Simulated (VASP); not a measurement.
A run of VASP 6.6.1 is set up as follows.

The input INCAR:

```
SYSTEM = CdIn
ALGO = Fast
EDIFF = 1E-6
ENCUT = 520
GGA = PS
ISIF = 2
ISMEAR = 0
LASPH = .TRUE.
LCHARG = .FALSE.
LREAL = .FALSE.
LWAVE = .FALSE.
NBANDS = 20
NELM = 80
PREC = Accurate
SIGMA = 0.15
```

The input KPOINTS:

```
k-points
0
G
  18 18 10
  0 0 0
```

Contents of POSCAR:

```
CdIn
1.0
    2.9661696354      0.0000000000      0.0000000000
   -1.4830848177      2.5687782562      0.0000000000
    0.0000000000      0.0000000000      5.8421677139
Cd In
1 1
Direct
    0.0000000000      0.0000000000      0.5000000000
    0.6666666667      0.3333333333      0.0000000000
```

Potentials or basis: VASP PAW PBE potentials, release 64 (Cd, In_d).

Command:

```console
$ cat potpaw_PBE.64/Cd/POTCAR potpaw_PBE.64/In_d/POTCAR > POTCAR
$ mpirun -np 1 vasp_std > vasp.out
```

(1) What does it give for the pressure?

(2) Predict the band gap on the k mesh.

Answers

(1) 4.6 GPa.

(2) zero (an odd number of electrons rules out a gap without spin polarisation).

Caveat: the cell stands under pressure; the PAW data sets were made with another functional, which shifts forces and pressure a little; spin-orbit coupling is left out, which moves the levels of the heavy elements.

Timing: the PBEsol single point behind this (2 atoms in its input) took 5 min on one MPI rank of Intel Xeon Platinum 8259CL (Skylake/Cascade Lake). The host was shared with other jobs.
